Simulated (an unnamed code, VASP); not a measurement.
**Cross-check of Mg16Ti8O31 (V_O hop (2.7 A)) between VASP and the unnamed code**

Wanted: the spread between two codes on one cell, functional and k mesh. The unnamed-code run is a path of several images between two structures; VASP solves one of them, and the two are compared there.

Program: the unnamed code. Level of theory: plane waves, with VASP 6.6.1 beside it; PBEsol. Results are calculated unless marked as measured.

### Step 1. The starting structure

The cell holds 55 atoms: 16 Mg, 8 Ti and 31 O. Cell: a = 8.408 Å, b = 8.408 Å, c = 8.478 Å, α = 90.0°, β = 90.0°, γ = 89.7°. It derives from Mg2TiO4 (Mg2TiO4 (Imma)). Nearest the centre at fractional (0.622, 0.510, 0.386): O35 at 0.92 Å, Ti24 at 1.68 Å, Mg8 at 1.75 Å, O28 at 2.32 Å, O39 at 2.35 Å, Mg12 at 2.52 Å, O52 at 2.68 Å, Ti20 at 2.72 Å. The cell carries charge +2.

### Step 2. The unnamed code: path of images, PBEsol

The unnamed code runs on its default PAW (the set named soft_2) files.

A single point takes one fixed geometry, so differences don't come from the geometry; what else differs is listed under the comparison.

input.yaml

```yaml
crystal:
  lattice:
    - [5.93160526, 5.95895149, 0.0]
    - [-5.93160526, 5.95895149, 0.0]
    - [0.0, 0.0, 8.47824647]
  atoms:
    - { symbol: Mg, position: [0.3768407, 0.37648988, 0.13655952] }
    - { symbol: Mg, position: [0.37770609, 0.8722088, 0.63980874] }
    - { symbol: Mg, position: [0.94573522, 0.30391195, 0.69997956] }
    - { symbol: Mg, position: [0.8735167, 0.87307456, 0.13658477] }
    - { symbol: Mg, position: [0.25471789, -0.00406262, 0.24829175] }
    - { symbol: Mg, position: [0.24751995, 0.50266531, 0.75577936] }
    - { symbol: Mg, position: [0.7477819, 0.00292828, 0.75587496] }
    - { symbol: Mg, position: [0.74973169, 0.50080787, 0.23073098] }
    - { symbol: Mg, position: [0.0003505, 0.24953314, 0.24399249] }
    - { symbol: Mg, position: [-0.0015572, 0.75298791, 0.74889577] }
    - { symbol: Mg, position: [0.49680961, 0.25140273, 0.74881914] }
    - { symbol: Mg, position: [0.50214527, 0.74778634, 0.2490115] }
    - { symbol: Mg, position: [0.13889425, 0.11177678, 0.87513463] }
    - { symbol: Mg, position: [0.11083472, 0.63126944, 0.3593371] }
    - { symbol: Mg, position: [0.61899591, 0.13943611, 0.3591817] }
    - { symbol: Mg, position: [0.6272951, 0.62285579, 0.85675229] }
    - { symbol: Ti, position: [0.24944845, 0.24069916, 0.49521061] }
    - { symbol: Ti, position: [0.2512408, 0.74626658, 0.0023697] }
    - { symbol: Ti, position: [0.74350366, 0.25082618, -0.0019697] }
    - { symbol: Ti, position: [0.74313732, 0.78815103, 0.49832928] }
    - { symbol: Ti, position: [0.00986183, 0.00049019, 0.49509924] }
    - { symbol: Ti, position: [-0.00060901, 0.50213444, -0.00240305] }
    - { symbol: Ti, position: [0.50410646, -0.00614876, 0.00182965] }
    - { symbol: Ti, position: [0.46210218, 0.50694785, 0.49815671] }
    - { symbol: O, position: [0.01596872, 0.23419153, 0.4900943] }
    - { symbol: O, position: [0.0136242, 0.73818152, 0.99854175] }
    - { symbol: O, position: [0.51210222, 0.23717292, 0.99838506] }
    - { symbol: O, position: [0.5159806, 0.73422643, 0.49786277] }
    - { symbol: O, position: [0.24029434, 0.0100072, 0.49795419] }
    - { symbol: O, position: [0.23848124, 0.51240712, 0.99909963] }
    - { symbol: O, position: [0.73767775, 0.01169336, 0.99928903] }
    - { symbol: O, position: [0.00874991, 0.00561492, 0.27233822] }
    - { symbol: O, position: [0.00711295, 0.51262146, 0.77296265] }
    - { symbol: O, position: [0.50480982, 0.00888056, 0.77493683] }
    - { symbol: O, position: [0.51773509, 0.50271505, 0.28211561] }
    - { symbol: O, position: [0.24431494, 0.24163194, 0.27228092] }
    - { symbol: O, position: [0.24127641, 0.74523682, 0.77498386] }
    - { symbol: O, position: [0.73737621, 0.24283544, 0.77315779] }
    - { symbol: O, position: [0.74735661, 0.73275531, 0.28217156] }
    - { symbol: O, position: [0.24170823, 0.26052291, 0.72446273] }
    - { symbol: O, position: [0.25999234, 0.7525141, 0.22932111] }
    - { symbol: O, position: [0.75946967, 0.26110514, 0.22389602] }
    - { symbol: O, position: [0.75517198, 0.75845631, 0.71788966] }
    - { symbol: O, position: [0.24880298, 0.49339385, 0.50012989] }
    - { symbol: O, position: [0.26873031, 0.98129136, 0.00902602] }
    - { symbol: O, position: [0.76213709, 0.48785901, -0.00401999] }
    - { symbol: O, position: [0.75689928, 1.00135597, 0.49995374] }
    - { symbol: O, position: [0.49212276, 0.49485473, 0.71755776] }
    - { symbol: O, position: [0.49768714, 0.99037454, 0.22898745] }
    - { symbol: O, position: [0.98926436, 0.4910437, 0.22362276] }
    - { symbol: O, position: [0.98974242, 1.00896889, 0.7244209] }
    - { symbol: O, position: [0.47935155, 0.2706859, 0.50204643] }
    - { symbol: O, position: [0.4916356, 0.75901826, 0.00220902] }
    - { symbol: O, position: [0.98716235, 0.26372112, -0.01357772] }
    - { symbol: O, position: [0.97944443, 0.7707468, 0.50218764] }
total_charge: 2
basis:
  ecutwfc: 420
  xc_grid: 2
hamiltonian:
  xc: pbesol
kpoints:
  mp_grid: { grid: [1, 1, 1], shift: [0.25, 0.25, 0.25] }
scf:
  occupations: { method: fixed }
  max_iter: 150
output:
  forces: true
neb:
  images: 5
  f_tol: 0.04
  climbing: true
  initial_path: idpp
  max_iterations: 45
  order_check: false
  final_atoms:
    - { symbol: Mg, position: [0.33822696, 0.33249677, 0.09717737] }
    - { symbol: Mg, position: [0.37829521, 0.87087591, 0.63787216] }
    - { symbol: Mg, position: [0.87661934, 0.3725631, 0.63789405] }
    - { symbol: Mg, position: [0.87604297, 0.87033353, 0.14231248] }
    - { symbol: Mg, position: [0.25141555, -0.00320143, 0.25354826] }
    - { symbol: Mg, position: [0.24525673, 0.49838375, 0.75506085] }
    - { symbol: Mg, position: [0.75282316, -0.00327417, 0.75199621] }
    - { symbol: Mg, position: [0.7779988, 0.49822807, 0.25828411] }
    - { symbol: Mg, position: [0.00254605, 0.24568881, 0.25354799] }
    - { symbol: Mg, position: [0.0024981, 0.74712775, 0.75199258] }
    - { symbol: Mg, position: [0.50413367, 0.23952488, 0.75503597] }
    - { symbol: Mg, position: [0.5040231, 0.77231959, 0.2582919] }
    - { symbol: Mg, position: [0.12360767, 0.11787039, 0.86131081] }
    - { symbol: Mg, position: [0.13590417, 0.62322931, 0.36790256] }
    - { symbol: Mg, position: [0.62896613, 0.13015099, 0.36791486] }
    - { symbol: Mg, position: [0.63527202, 0.62953292, 0.8813154] }
    - { symbol: Ti, position: [0.25821251, 0.25248317, 0.50334876] }
    - { symbol: Ti, position: [0.25069448, 0.74940785, 0.00280541] }
    - { symbol: Ti, position: [0.75503759, 0.24505485, 0.00280546] }
    - { symbol: Ti, position: [0.76074009, 0.75487083, 0.50195892] }
    - { symbol: Ti, position: [0.00938539, 0.00370202, 0.50303546] }
    - { symbol: Ti, position: [0.00042602, 0.4987743, 0.00173531] }
    - { symbol: Ti, position: [0.50459095, -0.00537214, 0.00171507] }
    - { symbol: Ti, position: [0.50903268, 0.5033353, 0.5421062] }
    - { symbol: O, position: [0.01800122, 0.23532736, 0.50235605] }
    - { symbol: O, position: [0.01667691, 0.73600537, 1.00251647] }
    - { symbol: O, position: [0.51884763, 0.2346356, 0.99742164] }
    - { symbol: O, position: [0.5096712, 0.72555102, 0.4946787] }
    - { symbol: O, position: [0.24103946, 0.01229245, 0.50236698] }
    - { symbol: O, position: [0.24031131, 0.51309142, 0.99743315] }
    - { symbol: O, position: [0.74170387, 0.01093954, 1.00249767] }
    - { symbol: O, position: [0.00923623, 0.00350725, 0.2780252] }
    - { symbol: O, position: [0.00695332, 0.5060582, 0.77596829] }
    - { symbol: O, position: [0.51175889, 0.00125228, 0.77595969] }
    - { symbol: O, position: [0.73135176, 0.50396501, 0.49473423] }
    - { symbol: O, position: [0.2460119, 0.24028575, 0.27930179] }
    - { symbol: O, position: [0.24681916, 0.74073067, 0.77749957] }
    - { symbol: O, position: [0.74647814, 0.24107301, 0.77749261] }
    - { symbol: O, position: [0.73627276, 0.73051423, 0.27257469] }
    - { symbol: O, position: [0.26200247, 0.25625028, 0.7310805] }
    - { symbol: O, position: [0.26822047, 0.75298536, 0.23078777] }
    - { symbol: O, position: [0.75875533, 0.26244056, 0.23081926] }
    - { symbol: O, position: [0.75594046, 0.75022747, 0.72460755] }
    - { symbol: O, position: [0.27661492, 0.48807833, 0.50609934] }
    - { symbol: O, position: [0.26643089, 0.98817591, 0.00524641] }
    - { symbol: O, position: [0.76874942, 0.48658602, 0.01194341] }
    - { symbol: O, position: [0.76275812, 0.98170015, 0.50107941] }
    - { symbol: O, position: [0.49743335, 0.49171118, 0.74931487] }
    - { symbol: O, position: [0.49453173, 1.00295027, 0.22933658] }
    - { symbol: O, position: [1.00862977, 0.48880812, 0.2293712] }
    - { symbol: O, position: [0.99200275, 0.98628767, 0.72652542] }
    - { symbol: O, position: [0.49381572, 0.27093941, 0.50604193] }
    - { symbol: O, position: [0.49234432, 0.76304775, 0.01194701] }
    - { symbol: O, position: [0.99392111, 0.26071897, 0.00524491] }
    - { symbol: O, position: [0.98749791, 0.75695777, 0.5010834] }
```

Run with:

```bash
dft run input.yaml --threads 4 --pin off --max-ram 14131MiB --backend cpu --events-out ev --progress --plain --runs-dir out
```

Numbers of over 12 decimals in the logs are rounded to 6 here.

The log of the run:

```text
Warning: neb: disabling space-group detection — the band's intermediate images generally break the endpoint symmetry, so the full k-mesh is solved, and no spatial operation symmetrises the density, except that a semilocal band can use its path's symmetry ahead of convergence
Engine: dft, aarch64-unknown-linux-gnu
Pseudopotentials: kind: paw
Pseudopotential: Mg, paw, valence charge 10, recommended cutoff 420 eV (normal), Mg.paw
Pseudopotential: Ti, paw, valence charge 12, recommended cutoff 420 eV (normal), Ti.paw
Pseudopotential: O, paw, valence charge 6, recommended cutoff 420 eV (normal), O.paw
Functional definition: PBEsol
  exchange = pbesol_x
  correlation = pbesol_c
parallel-image band execution: 4 concurrent image workers
NEB image 0
Crystal: 55 atoms, lattice volume = 599.347 Å³
Basis set: ecut = 420 eV, 11701 PW (Γ), exchange–correlation on 120×120×120 points (8 copies of the dense FFT grid, shifted against one another)
Bands: 275, of which v1, the nominal top of the filled ones, is band 220 counted from 1 (219 counted from 0)
Symmetry: 1 space group operations
k-points: 1
Non-local potential: Mg, projectors of the file, l = 0: 3, l = 1: 2, l = 2: 1
Non-local potential: Ti, projectors of the file, l = 0: 3, l = 1: 2, l = 2: 3, l = 3: 1
Non-local potential: O, projectors of the file, l = 0: 2, l = 1: 2, l = 2: 1
PAW form: soft (Blöchl's): semilocal exchange-correlation on the pseudo side does not see the compensation charge
PAW frozen core: Mg, regenerated for the run's functional, and the local potential with it (the file was generated under x = pbe(κ = 0.804, μ = 0.219515), c = pbe(β = 0.066725))
PAW frozen core: Ti, regenerated for the run's functional, and the local potential with it (the file was generated under x = pbe(κ = 0.804, μ = 0.219515), c = pbe(β = 0.066725))
PAW frozen core: O, regenerated for the run's functional, and the local potential with it (the file was generated under x = pbe(κ = 0.804, μ = 0.219515), c = pbe(β = 0.066725))
PAW one-centre angular grid: Mg, 110 points (default); XC on 64 Gauss nodes
PAW one-centre angular grid: Ti, 590 points (default); XC on 64 Gauss nodes
PAW one-centre angular grid: O, 110 points (default); XC on 64 Gauss nodes
Initial density: superposition of atomic densities (neutral atoms scaled as one to the charged cell's electrons: chi_scale 0, normalization atom), corrected by the library's trained network
Initial wavefunctions: pseudopotential atomic-orbital guess
Functional: x = pbesol(κ = 0.804, μ = 0.123457), c = pbesol(β = 0.046)
SCF iter   1: F=—  HF=-67868.848661 eV  |F-HF|=—  |Δ(HF+E_count)|=         —  Δρ=1.33e-2  dr2=1.04e0  ethr=1.77e-3  ⟨swp⟩=4.0  Hψ=882  notcnv=0  defer=51
preconditioner: auto → Resta (q_TF=auto, 2.591 Å⁻¹)  ε∞=5.5  [insulator: Δε(μ)=2.888 eV  Ē_g=11.256 eV  n_scr=178 (ndim 8)  ℏωp=23.9 eV  f_vac=0.057  ε∞_Penn≈5.5]
SCF iter   2: F=—  HF=-67868.630036 eV  |F-HF|=—  |Δ(HF+E_count)|=   2.19e-1  Δρ=6.53e-3  dr2=3.01e-1  ethr=2.36e-4  ⟨swp⟩=2.0  Hψ=384  notcnv=0  defer=51
SCF iter   3: F=—  HF=-67868.573644 eV  |F-HF|=—  |Δ(HF+E_count)|=   5.64e-2  Δρ=3.37e-3  dr2=1.03e-1  ethr=6.85e-5  ⟨swp⟩=2.0  Hψ=322  notcnv=0  defer=53
SCF iter   4: F=—  HF=-67868.541085 eV  |F-HF|=—  |Δ(HF+E_count)|=   3.26e-2  Δρ=8.86e-4  dr2=1.02e-2  ethr=2.33e-5  ⟨swp⟩=2.0  Hψ=322  notcnv=0  defer=53
SCF iter   5: F=—  HF=-67868.541195 eV  |F-HF|=—  |Δ(HF+E_count)|=   1.10e-4  Δρ=7.02e-4  dr2=3.74e-3  ethr=2.31e-6  ⟨swp⟩=2.0  Hψ=353  notcnv=0  defer=53
SCF iter   6: F=—  HF=-67868.541536 eV  |F-HF|=—  |Δ(HF+E_count)|=   3.41e-4  Δρ=3.55e-4  dr2=1.13e-3  ethr=8.51e-7  ⟨swp⟩=2.0  Hψ=371  notcnv=0  defer=52
SCF iter   7: F=—  HF=-67868.541981 eV  |F-HF|=—  |Δ(HF+E_count)|=   4.44e-4  Δρ=1.72e-4  dr2=2.43e-4  ethr=2.56e-7  ⟨swp⟩=2.0  Hψ=353  notcnv=0  defer=53
SCF iter   8: F=—  HF=-67868.542133 eV  |F-HF|=—  |Δ(HF+E_count)|=   1.52e-4  Δρ=9.78e-5  dr2=7.43e-5  ethr=5.52e-8  ⟨swp⟩=2.0  Hψ=374  notcnv=0  defer=49
SCF iter   9: F=—  HF=-67868.541239 eV  |F-HF|=—  |Δ(HF+E_count)|=   8.94e-4  Δρ=2.84e-5  dr2=8.37e-6  ethr=1.69e-8  ⟨swp⟩=2.0  Hψ=486  notcnv=0  defer=49
SCF iter  10: F=—  HF=-67868.541255 eV  |F-HF|=—  |Δ(HF+E_count)|=   1.58e-5  Δρ=1.50e-5  dr2=1.74e-6  ethr=1.90e-9  ⟨swp⟩=2.0  Hψ=351  notcnv=0  defer=49
SCF iter  11: F=—  HF=-67868.541256 eV  |F-HF|=—  |Δ(HF+E_count)|=   1.58e-6  Δρ=7.96e-6  dr2=4.18e-7  ethr=3.96e-10  ⟨swp⟩=2.0  Hψ=351  notcnv=0  defer=49
SCF iter  12: F=—  HF=-67868.541256 eV  |F-HF|=—  |Δ(HF+E_count)|=   2.23e-7  Δρ=4.60e-6  dr2=1.32e-7  ethr=9.51e-11  ⟨swp⟩=2.0  Hψ=370  notcnv=0  defer=49
SCF iter  13: F=-67868.541256 eV  HF=-67868.541256 eV  |F-HF|=4.51e-10  |Δ(HF+E_count)|=   2.67e-8  Δρ=1.40e-6  dr2=1.52e-8  ethr=2.27e-11  ⟨swp⟩=4.0  Hψ=850  notcnv=0
SCF 1 converged in 13 iterations: F = -67868.541256 eV  dr2 = 1.52e-8
[...]
atom  46  O      0.00013553    -0.00027976    -0.00143318
  atom  47  O     -0.00232481     0.00204446     0.00026965
  atom  48  O     -0.00507620    -0.00115105    -0.01903675
  atom  49  O      0.00025651    -0.00070581     0.00126593
  atom  50  O      0.00406067     0.00129375     0.00139199
  atom  51  O     -0.00137064     0.00137570    -0.00226670
  atom  52  O     -0.00646392    -0.00000448     0.00105184
  atom  53  O     -0.00149301    -0.00254069    -0.00101599
  atom  54  O      0.00037597    -0.00212666    -0.00187727
  atom  55  O      0.00005087     0.00156266     0.00030647
  max |Σ_I F_I| component: 4.48e-5 eV/Å
--- Band table (eV) ---
  k-point 0: bands = [... 216 lower, 6.7317, 6.7747, 6.8059, 6.9679, 9.9824, 10.0926, 10.1990, 10.4696, ... 51 higher]
this run last wrote the band of iteration 23 to <dir>; this run last wrote the band within `neb.f_tol` of iteration 22 to <dir>
--- NEB band (7 images, 23 band iterations, 899 SCF iterations) ---
  forward barrier  = 1.439269 eV
  backward barrier = 1.608712 eV
  climbing image's point = of an order that was not read
  energies are F+E_penalty+E_count in eV, relative to image 0
  image     s (Å)  Δ vs image 0  max|band force component| (eV/Å)
      0    0.0000      0.000000                                 —
      1    0.5404      0.414007                          1.723e-2
      2    1.0807      1.151260                          2.329e-2
  *   3    1.6222      1.439269                          3.956e-2
      4    2.2320      1.113138                          3.688e-2
      5    2.8388      0.402658                          3.338e-2
      6    3.4456     -0.169443                                 —
  climbing-image geometry (image 3):
  cell:  # Å, volume = 599.3467 Å³
    - [5.93160526, 5.95895149, 0.0]
    - [-5.93160526, 5.95895149, 0.0]
    - [0.0, 0.0, 8.47824647]
  atoms:
    - { symbol: Mg, position: [0.350696, 0.349474, 0.110578] }
    - { symbol: Mg, position: [0.375673, 0.879359, 0.639819] }
    - { symbol: Mg, position: [0.941027, 0.311988, 0.693280] }
    - { symbol: Mg, position: [0.875258, 0.875538, 0.136632] }
    - { symbol: Mg, position: [0.256491, -0.00409142, 0.253499] }
    - { symbol: Mg, position: [0.244479, 0.502769, 0.756382] }
    - { symbol: Mg, position: [0.746389, 0.000376082, 0.751384] }
    - { symbol: Mg, position: [0.774848, 0.502900, 0.236587] }
    - { symbol: Mg, position: [0.0052344, 0.246066, 0.244937] }
    - { symbol: Mg, position: [-0.00177771, 0.753249, 0.746780] }
    - { symbol: Mg, position: [0.496568, 0.245799, 0.756195] }
    - { symbol: Mg, position: [0.506338, 0.767187, 0.256568] }
    - { symbol: Mg, position: [0.132124, 0.104807, 0.871755] }
    - { symbol: Mg, position: [0.122797, 0.628951, 0.364045] }
    - { symbol: Mg, position: [0.624387, 0.153772, 0.367140] }
    - { symbol: Mg, position: [0.631492, 0.626590, 0.867599] }
    - { symbol: Ti, position: [0.255294, 0.248012, 0.500886] }
    - { symbol: Ti, position: [0.252494, 0.750807, 0.00280032] }
    - { symbol: Ti, position: [0.749952, 0.250530, -0.00188609] }
    - { symbol: Ti, position: [0.749650, 0.780499, 0.494941] }
    - { symbol: Ti, position: [0.010209, 0.00443463, 0.494642] }
    - { symbol: Ti, position: [0.0027943, 0.502929, -0.00324301] }
    - { symbol: Ti, position: [0.510206, -0.00669841, 0.00518669] }
    - { symbol: Ti, position: [0.478503, 0.517460, 0.528545] }
    - { symbol: O, position: [0.00955444, 0.230972, 0.489568] }
    - { symbol: O, position: [0.017177, 0.739362, 1.000350] }
    - { symbol: O, position: [0.516565, 0.237950, 0.999322] }
    - { symbol: O, position: [0.508490, 0.740792, 0.498932] }
    - { symbol: O, position: [0.235811, 0.00846477, 0.499799] }
    - { symbol: O, position: [0.240179, 0.514283, 0.996588] }
    - { symbol: O, position: [0.740164, 0.00995076, 0.996216] }
    - { symbol: O, position: [0.012780, 0.00256958, 0.271174] }
    - { symbol: O, position: [0.00666028, 0.515943, 0.772920] }
    - { symbol: O, position: [0.504526, 0.00663607, 0.780453] }
    - { symbol: O, position: [0.626197, 0.468122, 0.394756] }
    - { symbol: O, position: [0.245231, 0.239959, 0.275053] }
    - { symbol: O, position: [0.244775, 0.745833, 0.776610] }
    - { symbol: O, position: [0.739572, 0.240506, 0.772555] }
    - { symbol: O, position: [0.742470, 0.737518, 0.273277] }
    - { symbol: O, position: [0.233576, 0.260854, 0.729945] }
    - { symbol: O, position: [0.270185, 0.749137, 0.231680] }
    - { symbol: O, position: [0.769268, 0.253278, 0.216702] }
    - { symbol: O, position: [0.752029, 0.753727, 0.716055] }
    - { symbol: O, position: [0.258507, 0.489653, 0.500871] }
    - { symbol: O, position: [0.268945, 0.982917, 0.011362] }
    - { symbol: O, position: [0.766937, 0.489163, 0.00202032] }
    - { symbol: O, position: [0.756213, 0.994597, 0.497882] }
    - { symbol: O, position: [0.491764, 0.490388, 0.741214] }
    - { symbol: O, position: [0.499633, 1.002995, 0.231307] }
    - { symbol: O, position: [1.005087, 0.489507, 0.223073] }
    - { symbol: O, position: [0.987621, 0.998826, 0.724067] }
    - { symbol: O, position: [0.470157, 0.247307, 0.520172] }
    - { symbol: O, position: [0.495229, 0.760826, 0.010626] }
    - { symbol: O, position: [0.992429, 0.265163, -0.014042] }
    - { symbol: O, position: [0.978556, 0.763955, 0.498426] }
```

Wall time 21 min (4 threads of Arm Neoverse V1, shared host); peak memory 3.7 GiB.

Reading the cycles: dr2 is the Hartree energy of the density residual (eV), the measure of convergence; HF is the Harris–Foulkes estimate of the energy, which meets the free energy F at convergence.

[end of part 1 of 3]

[Lines on the potential files, build, host, timing and source positions are cut from VASP's logs without a mark.]

[Logs are printed without paths, hosts, clocks, repeated set-up lines and the standing remarks that a program may print on its own settings, such as how far it seeks lower states.]

[Hosts, paths, dates, database ids (printed as entryN), source tags and the programs' standing remarks are cut or masked in the printed files.]

[VASP runs that did not converge can be left out without a line of their own.]
